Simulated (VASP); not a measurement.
# RPA total energies of AlAs, part 2 of 2

How do cheaper functionals compare with the RPA for AlAs, and at what cost? The scan starts from a database cell, scaled to the smallest volume of the series. The cell is of the zinc-blende type, one of the forms listed for this formula. The start is a cell from a database of measured crystal structures.

VASP 6.6.1, plane waves and PAW; the level of theory is named at each step.

So far. Step 24 (Orbitals for comparison: HSE06, volume ratio 1.02): The run ends at a pressure of -2.31 GPa. Step 25 (Comparison: HSE06, volume ratio 1.02): Its energy is -5.4571 eV an atom, on a zero of its own.

## 26. Orbitals, volume ratio 1.06

This step: LDA; plane waves and PAW (As_GW, Al_GW) (VASP 6.6.1).

The same chain follows at a volume ratio of 1.06.

The input, INCAR:

```
SYSTEM = AlAs
PREC = Accurate
ENCUT = 300
EDIFF = 1E-08
NELM = 100
ISMEAR = 0
SIGMA = 0.05
LREAL = .FALSE.
ALGO = Normal
GGA = CA
NBANDS = 10
LORBIT = 11
LWAVE = .TRUE.
LCHARG = .FALSE.
KPAR = 4
```

The input, POSCAR:

```
AlAs
1.0
    0.0000000000      2.8859121326      2.8859121326
    2.8859121326      0.0000000000      2.8859121326
    2.8859121326      2.8859121326      0.0000000000
As Al
1 1
Direct
    0.7500000000      0.7500000000      0.7500000000
    0.0000000000      0.0000000000      0.0000000000
```

The input, KPOINTS:

```
Automatic mesh
0
Gamma
5 5 5
0 0 0
```

PAW data sets: As_GW and Al_GW (LDA family, release 64).

The run is started by

```
$ mpirun -np 4 vasp_std
```

Elapsed: 1.8 s, on 4 MPI ranks of AMD EPYC 7R43, shared host; peak memory 0.35 GiB; 4.7 s of CPU time.

The run ends at a pressure of -4.65 GPa.

## 27. Exact exchange, volume ratio 1.06

This step: Hartree-Fock energy on LDA orbitals; plane waves and PAW (As_GW, Al_GW) (VASP 6.6.1).

The input, INCAR:

```
SYSTEM = AlAs
PREC = Accurate
ENCUT = 300
ISMEAR = 0
SIGMA = 0.05
LREAL = .FALSE.
GGA = CA
NBANDS = 10
ALGO = Eigenval
NELM = 1
LHFCALC = .TRUE.
AEXX = 1
ALDAC = 0
AGGAC = 0
PRECFOCK = Normal
LWAVE = .FALSE.
LCHARG = .FALSE.
```

POSCAR is that of step 26.

KPOINTS is that of step 26.

The WAVECAR or CHGCAR of an earlier step is read.

The run is started by

```
$ mpirun -np 4 vasp_std
```

It took 7 s on 4 MPI ranks; peak memory 0.3 GiB.

The Hartree-Fock energy on these orbitals is -8.0447 eV an atom.

## 28. Empty bands, volume ratio 1.06

This step: LDA; plane waves and PAW (As_GW, Al_GW) (VASP 6.6.1).

The input, INCAR:

```
SYSTEM = AlAs
PREC = Accurate
ENCUT = 300
ISMEAR = 0
SIGMA = 0.05
LREAL = .FALSE.
GGA = CA
NBANDS = 572
ALGO = Exact
NELM = 1
LWAVE = .TRUE.
LCHARG = .FALSE.
LOPTICS = .TRUE.
NEDOS = 1000
CSHIFT = 0.1
```

POSCAR is that of step 27.

KPOINTS is that of step 27.

The run is started by

```
$ mpirun -np 4 vasp_std
```

Elapsed: 4.2 s, on 4 MPI ranks; peak memory 0.4 GiB.

WAVECAR now holds 572 bands for 8 electrons.

## 29. RPA correlation, volume ratio 1.06

This step: RPA correlation on LDA orbitals; plane waves and PAW (As_GW, Al_GW) (VASP 6.6.1).

The input, INCAR:

```
SYSTEM = AlAs
PREC = Accurate
ENCUT = 300
ISMEAR = 0
SIGMA = 0.05
LREAL = .FALSE.
GGA = CA
NBANDS = 572
ALGO = ACFDT
ENCUTGW = 160
NOMEGA = 12
PRECFOCK = Fast
LWAVE = .FALSE.
LCHARG = .FALSE.
```

POSCAR is that of step 28.

KPOINTS is that of step 28.

The run is started by

```
$ mpirun -np 4 vasp_std
```

Elapsed: 2.5 min, on 4 MPI ranks; peak memory 1.1 GiB.

Extrapolated by the program to an infinite response cutoff, the correlation energy is -5.6185 eV an atom, +2 meV against the point before. With exact exchange the total is -13.6632 eV an atom.

## 30. Orbitals for comparison: HSE06, volume ratio 1.06

This step: LDA; plane waves and PAW (As_GW, Al_GW) (VASP 6.6.1).

The input, INCAR:

```
SYSTEM = AlAs
PREC = Accurate
ENCUT = 300
EDIFF = 1E-05
NELM = 100
ISMEAR = 0
SIGMA = 0.05
LREAL = .FALSE.
ALGO = Normal
GGA = CA
NBANDS = 10
LORBIT = 11
LWAVE = .TRUE.
LCHARG = .FALSE.
KPAR = 4
```

POSCAR is that of step 29.

KPOINTS is that of step 29.

The run is started by

```
$ mpirun -np 4 vasp_std
```

The job ended after 1.6 s (4 MPI ranks; peak memory 0.31 GiB).

The run ends at a pressure of -4.65 GPa.

## 31. Comparison: HSE06, volume ratio 1.06

This step: HSE06; plane waves and PAW (As_GW, Al_GW) (VASP 6.6.1).

The input, INCAR:

```
SYSTEM = AlAs
PREC = Accurate
ENCUT = 300
EDIFF = 1E-06
NELM = 100
ISMEAR = 0
SIGMA = 0.05
LREAL = .FALSE.
ALGO = Normal
LHFCALC = .TRUE.
AEXX = 0.25
GGA = PE
HFSCREEN = 0.2
LASPH = .TRUE.
NBANDS = 10
PRECFOCK = Fast
LWAVE = .FALSE.
LCHARG = .FALSE.
KPAR = 4
```

POSCAR is that of step 30.

KPOINTS is that of step 30.

The WAVECAR or CHGCAR of an earlier step is read.

The run is started by

```
$ mpirun -np 4 vasp_std
```

Elapsed: 27 s, on 4 MPI ranks; peak memory 0.77 GiB; 1.7 min of CPU time.

Its energy is -5.4441 eV an atom, on a zero of its own.

## 32. Summary

This step: exact exchange and RPA correlation on LDA orbitals, beside HSE06; plane waves and PAW (VASP 6.6.1).

This step runs nothing: it gathers the runs above.

Numbers from this step:

| Quantity | Value |
| --- | --- |
| equilibrium volume, EXX+RPA | 22.91 Å³/atom |
| bulk modulus | 75.81 GPa |

Energy above the lowest point against volume; values in meV/atom:

```csv
volume (Å³/atom),LDA,EXX,EXX+RPA,HSE06
20.86,28.4,67.9,51.0,46.9
21.77,4.41,22.3,14.4,12.2
22.45,0,4.97,1.84,0.769
23.13,5.30,0,0,0
24.04,25.1,9.66,11.5,12.9
```

Cost is wall time times ranks on a shared host; the EXX and RPA rows hold the orbitals run too, the hybrid row not its starting run, and runs of a few seconds are mostly start-up. Fits of the equation of state:

```csv
level,V0 (Å³/atom),B0 (GPa),fit error (meV/atom),minimum inside the series,cost a point (core minutes)
LDA,22.4,76.1,0.002154,yes,0.12
EXX,23.09,85.74,0.007715,yes,0.63
EXX+RPA,22.91,75.81,0.001768,yes,9.83
HSE06,22.84,76.76,2.47e-4,yes,1.84
```

## 33. Outcome

| Property | Result |
| --- | --- |
| LDA | V0 22.40 Å³/atom, B0 76.1 GPa |
| EXX | V0 23.09 Å³/atom, B0 85.7 GPa |
| EXX+RPA | V0 22.91 Å³/atom, B0 75.8 GPa |
| HSE06 | V0 22.84 Å³/atom, B0 76.8 GPa |

Exact exchange with RPA correlation puts the minimum at 22.91 Å³ an atom, with a bulk modulus of 75.8 GPa. LDA puts the volume 2.2 % below EXX+RPA, at roughly 1/82 of its cost. HSE06 puts the volume 0.33 % below EXX+RPA, at roughly 1/5 of its cost. Correlation shrinks the exact-exchange volume by 0.77 %. Mesh, ENCUT and response cutoff weren't varied, and the extrapolation in the response cutoff changes with the volume, so small differences in volume between the levels aren't resolved. Exact exchange and correlation are taken on one coarse mesh and aren't self-consistent; the correlation energy is extrapolated in the response cutoff by the program, which at the first volume adds -291 meV an atom to the value at the highest cutoff and varies with the volume; a small fit error says nothing about that part. NBANDS follows the largest plane-wave count of any k point, which rises in steps with the volume. The cheaper functionals share the mesh, and the fits are third-order Birch-Murnaghan curves. Not tabulated here, as repeats of values shown or as unfit to read for their mesh, reference level or band range: eps2 curves (empty bands); eps1 curves and static values (empty bands); gaps (empty bands).

[Lines on the potential files, build, host, timing and source positions are cut from VASP's logs without a mark.]

[Logs are printed without paths, hosts, clocks, repeated set-up lines and the standing remarks that a program may print on its own settings, such as how far it seeks lower states.]

[Hosts, paths, dates, database ids (printed as entryN), source tags and the programs' standing remarks are cut or masked in the printed files.]

[Pressures printed for these runs are not shown converged in the cutoff: they can be off by several GPa and have the wrong sign.]
